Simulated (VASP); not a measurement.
Here is a VASP 6.6.1 calculation.

Contents of INCAR:

```
SYSTEM = Li2RhN2
ALGO = Normal ; EDIFF = 1E-7
ENCUT = 520 ; GGA = PE
ISIF = 2 ; ISMEAR = 0
ISYM = 0 ; LASPH = .True.
LCHARG = .False. ; LREAL = .False.
LWAVE = .False. ; NBANDS = 24
NELM = 100 ; PREC = Accurate
SIGMA = 0.1
```

Contents of KPOINTS:

```
Automatic mesh
0
Gamma
  6 2 1
  0.25 0.25 0.25
```

Contents of POSCAR:

```
Li2RhN2
1.0
    3.5778870126      0.0000000000      0.0000000000
   -1.7889435063      3.0985410448      0.0000000000
    0.0000000000      0.0000000000      5.6375736776
Li Rh N
2 1 2
Direct
    0.6666666667      0.3333333333      0.3544900000
    0.3333333333      0.6666666667      0.6455100000
    0.0000000000      0.0000000000      0.0000000000
    0.6666666667      0.3333333333      0.7906920000
    0.3333333333      0.6666666667      0.2093080000
```

Potentials or basis: VASP PAW PBE potentials, release 64 (Li_sv, Rh_pv, N).

Launch:

```console
$ cat potpaw_PBE.64/Li_sv/POTCAR potpaw_PBE.64/Rh_pv/POTCAR potpaw_PBE.64/N/POTCAR > POTCAR
$ mpirun -np 1 vasp_std > vasp.out
```

(1) Estimate the band gap on the k mesh.

(2) Estimate the largest force.

Results:

(1) zero (an odd number of electrons rules out a gap without spin polarisation).

(2) 1.074 eV/Å.

Caveat: the k points lie up to 1.11 Å⁻¹ apart, too coarse for converged energies and pressures of a metal; forces of over 1 eV/Å act on the atoms, so gaps and moduli don't describe the material at rest.

Run time: the PBE single point behind this (5 atoms in its input) needed 34 s on one MPI rank of Intel Xeon 8259CL. The host was shared, so the time is rough.
